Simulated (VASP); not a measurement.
# NiRh (R-3m) in VASP: a series of runs

NiRh is run at these levels: PBEsol; tasks: single point.

Program: VASP 6.6.1. These are calculated values, not measurements. Logs are shortened: lines on timing, memory, paths and dates and some standing lists are left out, and cuts for length are marked.

## (1) The cell of the first run

The structure is trigonal, space group R-3m (No. 166). Conventional cell: a = 2.398 Å, b = 2.398 Å, c = 11.257 Å, α = 90.00°, β = 90.00°, γ = 120.00°. Within 3.1 Å of Ni (site symmetry -3m) lie 6 Rh at 2.33 Å and 6 Ni at 2.40 Å. Within 3.1 Å of Rh (site symmetry -3m) lie 6 Ni at 2.33 Å and 6 Rh at 2.40 Å.

## (2) Single point, PBEsol (9.35 Å³/atom)

The input, INCAR:

```
ALGO = Normal
EDIFF = 1E-6
ENCUT = 520
GGA = PS
ISIF = 2
ISMEAR = -1
LASPH = True
LCHARG = False
LREAL = False
LWAVE = False
NBANDS = 20
NELM = 100
PREC = Accurate
SIGMA = 0.05
```

The input, KPOINTS:

```
k-points
0
Gamma
  15 15 15
```

The input, POSCAR:

```
NiRh
1.0
    1.1992479332      0.6923861170      3.7522632071
   -1.1992479332      0.6923861170      3.7522632071
    0.0000000000     -1.3847722341      3.7522632071
Ni Rh
1 1
Direct
    0.0000000000      0.0000000000      0.0000000000
    0.5000000000      0.5000000000      0.5000000000
```

Potentials or basis: VASP PAW PBE potentials, release 64 (Ni, Rh_pv).

Launch:

```console
$ cat potpaw_PBE.64/Ni/POTCAR potpaw_PBE.64/Rh_pv/POTCAR > POTCAR
$ mpirun -np 1 vasp_std > vasp.out
```

OUTCAR:

```text
EDIFF = 1E-6
   ENCUT = 520
   GGA = PS
   ISIF = 2
   ISMEAR = -1
   LASPH = True
   LREAL = False
   NELM = 100
   PREC = Accurate

 ion  position               nearest neighbor table
   1  0.000  0.000  0.000-   2 2.33   2 2.33   2 2.33   2 2.33   2 2.33   2 2.33
   2  0.500  0.500  0.500-   1 2.33   1 2.33   1 2.33   1 2.33   1 2.33   1 2.33

  LATTYP: Found a trigonal (rhomboedric) cell.
 ALAT       =     3.9996341477
 COS(alpha) =     0.8201926594

  Lattice vectors:

 A1 = (   1.1992479332,   0.6923861170,   3.7522632071)
 A2 = (  -1.1992479332,   0.6923861170,   3.7522632071)
 A3 = (   0.0000000000,  -1.3847722341,   3.7522632071)

Analysis of symmetry for initial positions (statically):
=====================================================================
 Subroutine PRICEL returns:
 Original cell was already a primitive cell.

 Routine SETGRP: Setting up the symmetry group for a
 trigonal (rhombohedral) supercell.

 Subroutine GETGRP returns: Found 12 space group operations
 (whereof 12 operations were pure point group operations)
 out of a pool of 12 trial point group operations.

The static configuration has the point symmetry D_3d.

Analysis of symmetry for dynamics (positions and initial velocities):
=====================================================================
 Subroutine PRICEL returns:
 Original cell was already a primitive cell.

 Routine SETGRP: Setting up the symmetry group for a
 trigonal (rhombohedral) supercell.

 Subroutine GETGRP returns: Found 12 space group operations
 (whereof 12 operations were pure point group operations)
 out of a pool of 12 trial point group operations.

The dynamic configuration has the point symmetry D_3d.

 Subroutine INISYM returns: Found 12 space group operations
 (whereof 12 operations are pure point group operations),
 and found     1 'primitive' translations

----------------------------------------------------------------------------------------

                                     Primitive cell

  volume of cell :      18.6940

  direct lattice vectors                    reciprocal lattice vectors
     1.199247933  0.692386117  3.752263207     0.416927965  0.240713473  0.088835275
    -1.199247933  0.692386117  3.752263207    -0.416927965  0.240713473  0.088835275
[... 78 lines left out ...]
   ICHARG =      2    charge: 1-file 2-atom 10-const
   ISPIN  =      1    spin polarized calculation?
   LNONCOLLINEAR =      F non collinear calculations
   LSORBIT =      F    spin-orbit coupling
   LASPH  =      T    aspherical Exc in radial PAW
   ENCUT  =  520.0 eV  38.22 Ry    6.18 a.u.   7.44  7.44  7.44*2*pi/ulx,y,z
   NELM   =    100;   NELMIN=  2; NELMDL= -5     # of ELM steps
   EDIFF  = 0.1E-05   stopping-criterion for ELM
   LREAL  =      F    real-space projection
   EDIFFG = 0.1E-04   stopping-criterion for IOM
   NSW    =      0    number of steps for IOM
   IBRION =     -1    ionic relax: 0-MD 1-quasi-New 2-CG
   NFREE  =      0    steps in history (QN), initial steepest desc. (CG)
   ISIF   =      2    stress and relaxation
   ISYM   =      2    0-nonsym 1-usesym 2-fastsym
   POTIM  = 0.5000    time-step for ionic-motion
   TEBEG  =    0.0;   TEEND  =   0.0 temperature during run
   PSTRESS=    0.0 pullay stress
   NELECT =      25.0000    total number of electrons
   NUPDOWN=      -1.0000    fix difference up-down
   EMIN   =  10.00;   EMAX   =-10.00  energy-range for DOS
   EFERMI =   0.00;   METHOD = LEGACY
   ISMEAR =    -1;   SIGMA  =   0.05  broadening in eV -4-tet -1-fermi 0-gaus
   EFERMI_NEDOS =   21; number of points for ismear=-14 and -15
   IALGO  =     38    algorithm
   IMIX   =      4    mixing-type and parameters
     AMIX     =   0.40;   BMIX     =  1.00
     AMIX_MAG =   1.60;   BMIX_MAG =  1.00
  volume/ion in A,a.u.               =       9.35        63.08
  Fermi-wavevector in a.u.,A,eV,Ry     =   1.803658  3.408420 44.262234  3.253182
  Thomas-Fermi vector in A             =   2.863723
   LORBIT       =      0    0 simple, 1 ext, 2 COOP (PROOUT), +10 PAW based schemes
   GGA     = PS    functional components
   LHFCALC =     F    Hartree Fock is set to
   AEXX    =    0.0000 exact exchange contribution
   IVDW    =     0    specifies the selected vdW correction
   LEPSILON=     F    determine dielectric tensor
   LRPA    =     F    only Hartree local field effects (RPA)
 non-spin polarized calculation
  energy-cutoff  :      520.00
  volume of cell :       18.69
 maximum number of plane-waves:       524
 NGX is ok and might be reduce to    30
   NGX = 15   NGY = 15   NGZ = 15

 number of electron      24.9999994 magnetization

 Free energy of the ion-electron system (eV)
  ---------------------------------------------------
  ext. energy  EPLUGINS =         0.00000000
  ---------------------------------------------------
  free energy    TOTEN  =       -12.43513983 eV

  energy without entropy =      -12.41632596  energy(sigma->0) =      -12.42573289

 E-fermi :  15.8135     XC(G=0): -15.6498

 val. band max:       15.8134286670   @ k =   0.4000   0.3333   0.2000
 cond. band min:      15.8141597876   @ k =  -0.4667   0.4000   0.2667
 fundamental gap:      0.0007311206
 Fermi energy:        15.8134889763

 k-point     1 :       0.0000    0.0000    0.0000
  band No.  band energies     occupation
      1     -31.7310      2.00000
      2     -30.8871      2.00000
      3     -30.8871      2.00000
      4       5.2749      2.00000
      5       7.7447      2.00000
      6      11.2042      2.00000
[... 541 lines left out ...]
     19      35.5391      0.00000
     20      36.4338      0.00000

 [... further k-points ...]

------------------------ aborting loop because EDIFF is reached ----------------------------------------

  FORCE on cell =-STRESS in cart. coord.  units (eV):
  Direction    XX          YY          ZZ          XY          YZ          ZX
  --------------------------------------------------------------------------------------
  -------------------------------------------------------------------------------------
  Total       14.8024686     14.8024686     14.9904111     -0.0000000     -0.0000000      0.0000000
  in kB     1268.6530169   1268.6530168   1284.7607168     -0.0000000     -0.0000000      0.0000000
  external PRESSURE =    1274.0222501 kB  Pullay stress =       0.0000000 kB

 VOLUME and BASIS-vectors are now :
 -----------------------------------------------------------------------------
  energy-cutoff  :      520.00
  volume of cell :       18.69
      direct lattice vectors                 reciprocal lattice vectors
     1.199247933  0.692386117  3.752263207     0.416927965  0.240713473  0.088835275
    -1.199247933  0.692386117  3.752263207    -0.416927965  0.240713473  0.088835275
     0.000000000 -1.384772234  3.752263207     0.000000000 -0.481426945  0.088835275

 POSITION                                       TOTAL-FORCE (eV/Angst)
 -----------------------------------------------------------------------------------
      0.00000      0.00000      0.00000         0.000000      0.000000     -0.000000
      0.00000     -0.00000      5.62839        -0.000000     -0.000000      0.000000
 -----------------------------------------------------------------------------------
    total drift:                               -0.000000      0.000000      0.000000

  FREE ENERGIE OF THE ION-ELECTRON SYSTEM (eV)
  ---------------------------------------------------
  free  energy   TOTEN  =       -12.4351398291 eV

  energy  without entropy=      -12.4163259574  energy(sigma->0) =      -12.42573289
```

stdout:

```text
POSCAR found type information on POSCAR NiRh
 POSCAR found :  2 types and       2 ions
 scaLAPACK will be used
 -----------------------------------------------------------------------------
|                                                                             |
|                                                                             |
|     You enforced a specific xc type in the INCAR file but a different       |
|     I HOPE YOU KNOW WHAT YOU ARE DOING!                                     |
|                                                                             |
 -----------------------------------------------------------------------------

 LDA part: xc-table for (Slater+PW92), standard interpolation
 POSCAR, INCAR and KPOINTS ok, starting setup
 FFT: planning ... GRIDC
 FFT: planning ... GRID_SOFT
 FFT: planning ... GRID
 WAVECAR not read
 entering main loop
```

Wall time 7.9 min (1 thread of Intel Xeon 8259CL, shared host); peak memory 0.28 GiB.

Results:

```
Free energy            : -12.4351 eV
Pressure               : 127.4 GPa
Band gap on the k mesh : zero (an odd number of electrons rules out a gap without spin polarisation)
```

Levels at points of the mesh, in eV from the Fermi level:
```csv
k point,band 9,band 10,band 11,band 12,band 13,band 14,band 15,band 16
"(0.00, 0.00, 0.00)",-3.31,-3.07,-1.31,-1.31,0.55,0.70,0.70,11.12
```

Caveat: the cell stands under pressure; the PAW data sets were made with another functional, which shifts forces and pressure a little.

## (3) Single point, PBEsol (10.08 Å³/atom)

This run uses another cell than the first one, of 10.08 Å³/atom.

The input, INCAR:

```
SYSTEM = NiRh
  PREC = Accurate
  ENCUT = 520
  EDIFF = 1E-6
  ISMEAR = -1
  SIGMA = 0.05
  LREAL = .False.
  LASPH = .True.
  NELM = 80
  ALGO = Normal
  ISIF = 2
  LWAVE = .False.
  LCHARG = .False.
  GGA = PS
  NBANDS = 20
```

The input, KPOINTS:

```
Automatic mesh
0
Gamma
  15 15 15
  0 0 0
```

The input, POSCAR:

```
NiRh
1.0
    1.2300111983      0.7101472964      3.8485167545
   -1.2300111983      0.7101472964      3.8485167545
    0.0000000000     -1.4202945928      3.8485167545
Ni Rh
1 1
Direct
    0.0000000000      0.0000000000      0.0000000000
    0.5000000000      0.5000000000      0.5000000000
```

Potentials or basis: VASP PAW PBE potentials, release 64 (Ni, Rh_pv).

Launch:

```console
$ cat potpaw_PBE.64/Ni/POTCAR potpaw_PBE.64/Rh_pv/POTCAR > POTCAR
$ mpirun -np 1 vasp_std > vasp.out
```

OUTCAR:

```text
SYSTEM = NiRh
   PREC = Accurate
   ENCUT = 520
   EDIFF = 1E-6
   ISMEAR = -1
   LREAL = .False.
   LASPH = .True.
   NELM = 80
   ISIF = 2
   GGA = PS

 ion  position               nearest neighbor table
   1  0.000  0.000  0.000-   2 2.39   2 2.39   2 2.39   2 2.39   2 2.39   2 2.39
   2  0.500  0.500  0.500-   1 2.39   1 2.39   1 2.39   1 2.39   1 2.39   1 2.39

  LATTYP: Found a trigonal (rhomboedric) cell.
 ALAT       =     4.1022332869
 COS(alpha) =     0.8201926594

  Lattice vectors:

 A1 = (   1.2300111983,   0.7101472964,   3.8485167545)
 A2 = (  -1.2300111983,   0.7101472964,   3.8485167545)
 A3 = (   0.0000000000,  -1.4202945928,   3.8485167545)

Analysis of symmetry for initial positions (statically):
=====================================================================
 Subroutine PRICEL returns:
 Original cell was already a primitive cell.

 Routine SETGRP: Setting up the symmetry group for a
 trigonal (rhombohedral) supercell.

 Subroutine GETGRP returns: Found 12 space group operations
 (whereof 12 operations were pure point group operations)
 out of a pool of 12 trial point group operations.
[... 158 lines left out ...]
  free energy    TOTEN  =       -13.35249019 eV

  energy without entropy =      -13.33094644  energy(sigma->0) =      -13.34171831

 E-fermi :  14.2040     XC(G=0): -15.1401

 val. band max:       14.2016826131   @ k =  -0.1333  -0.2667   0.0667
 cond. band min:      14.2051668405   @ k =  -0.2667   0.1333   0.0667
 fundamental gap:      0.0034842274
 Fermi energy:        14.2040213465

 k-point     1 :       0.0000    0.0000    0.0000
  band No.  band energies     occupation
      1     -33.0210      2.00000
      2     -32.3710      2.00000
      3     -32.3710      2.00000
      4       4.2736      2.00000
      5       6.8860      2.00000
      6      10.0932      2.00000
[... 541 lines left out ...]
     19      34.1007      0.00000
     20      34.2094      0.00000

 [... further k-points ...]

------------------------ aborting loop because EDIFF is reached ----------------------------------------

  FORCE on cell =-STRESS in cart. coord.  units (eV):
  Direction    XX          YY          ZZ          XY          YZ          ZX
  --------------------------------------------------------------------------------------
  -------------------------------------------------------------------------------------
  Total        9.3551678      9.3551678      9.5639792      0.0000000      0.0000000      0.0000000
  in kB      743.1218457    743.1218456    759.7086440      0.0000000      0.0000000      0.0000000
  external PRESSURE =     748.6507784 kB  Pullay stress =       0.0000000 kB

 VOLUME and BASIS-vectors are now :
 -----------------------------------------------------------------------------
  energy-cutoff  :      520.00
  volume of cell :       20.17
      direct lattice vectors                 reciprocal lattice vectors
     1.230011198  0.710147296  3.848516754     0.406500364  0.234693095  0.086613455
    -1.230011198  0.710147296  3.848516754    -0.406500364  0.234693095  0.086613455
     0.000000000 -1.420294593  3.848516754     0.000000000 -0.469386189  0.086613455

 POSITION                                       TOTAL-FORCE (eV/Angst)
 -----------------------------------------------------------------------------------
      0.00000      0.00000      0.00000         0.000000     -0.000000      0.000000
      0.00000      0.00000      5.77278         0.000000      0.000000     -0.000000
 -----------------------------------------------------------------------------------
    total drift:                               -0.000000      0.000000      0.000000

  FREE ENERGIE OF THE ION-ELECTRON SYSTEM (eV)
  ---------------------------------------------------
  free  energy   TOTEN  =       -13.3524901852 eV

  energy  without entropy=      -13.3309464377  energy(sigma->0) =      -13.34171831
```

Run time: 5.4 min. Hardware: 1 thread of Intel Xeon 8259CL, shared host; peak memory 0.29 GiB.

Results:

| Property | Result |
| --- | --- |
| Free energy | -13.3525 eV |
| Pressure | 74.9 GPa |
| Band gap on the k mesh | zero (an odd number of electrons rules out a gap without spin polarisation) |

Levels at points of the mesh, in eV from the Fermi level:
| k point | band 10 | band 11 | band 12 | band 13 | band 14 | band 15 |
| --- | --- | --- | --- | --- | --- | --- |
| (0.00, 0.00, 0.00) | -2.73 | -1.16 | -1.16 | 0.57 | 0.61 | 0.61 |

Caveat: the cell stands under pressure; the PAW data sets were made with another functional, which shifts forces and pressure a little.

## (4) Single point, PBEsol (10.82 Å³/atom)

This run uses another cell than the first one, of 10.82 Å³/atom.

INCAR: that of step 3 with these lines changed.

```diff
@@ -3,3 +3,3 @@
   ENCUT = 520
-  EDIFF = 1E-6
+  EDIFF = 1E-7
   ISMEAR = -1
@@ -8,3 +8,3 @@
   LASPH = .True.
-  NELM = 80
+  NELM = 60
   ALGO = Normal
```

The input, KPOINTS:

```
regular mesh
0
Gamma
  15 15 15
  0 0 0
```

The input, POSCAR:

```
NiRh
1.0
    1.2593081246      0.7270618847      3.9401823524
   -1.2593081246      0.7270618847      3.9401823524
    0.0000000000     -1.4541237695      3.9401823524
Ni Rh
1 1
Direct
    0.0000000000      0.0000000000      0.0000000000
    0.5000000000      0.5000000000      0.5000000000
```

Launch:

```console
$ cat potpaw_PBE.64/Ni/POTCAR potpaw_PBE.64/Rh_pv/POTCAR > POTCAR
$ mpirun -np 1 vasp_std > vasp.out
```

Wall time 6.2 min (1 thread of Intel Xeon 8259CL, shared host); peak memory 0.3 GiB.

The run converged. Its results:

```yaml
Free_energy: -13.8662 eV
Pressure: 38.7 GPa
Band_gap_on_the_k_mesh: zero (an odd number of electrons rules out a gap without spin polarisation)
```

Stress tensor (GPa, compression positive):
```
38.13  0.00  0.00
 0.00 38.13  0.00
 0.00  0.00 39.80
```

Levels at points of the mesh, in eV from the Fermi level:
```tsv
k point	band 8	band 9	band 10	band 11	band 12	band 13	band 14	band 15	band 16	band 17
(0.00, 0.00, 0.00)	-2.62	-2.62	-2.44	-1.04	-1.04	0.54	0.54	0.61	9.43	16.69
```

Caveat: the cell stands under pressure; the PAW data sets were made with another functional, which shifts forces and pressure a little.

(Continued in part 2 of 2.)
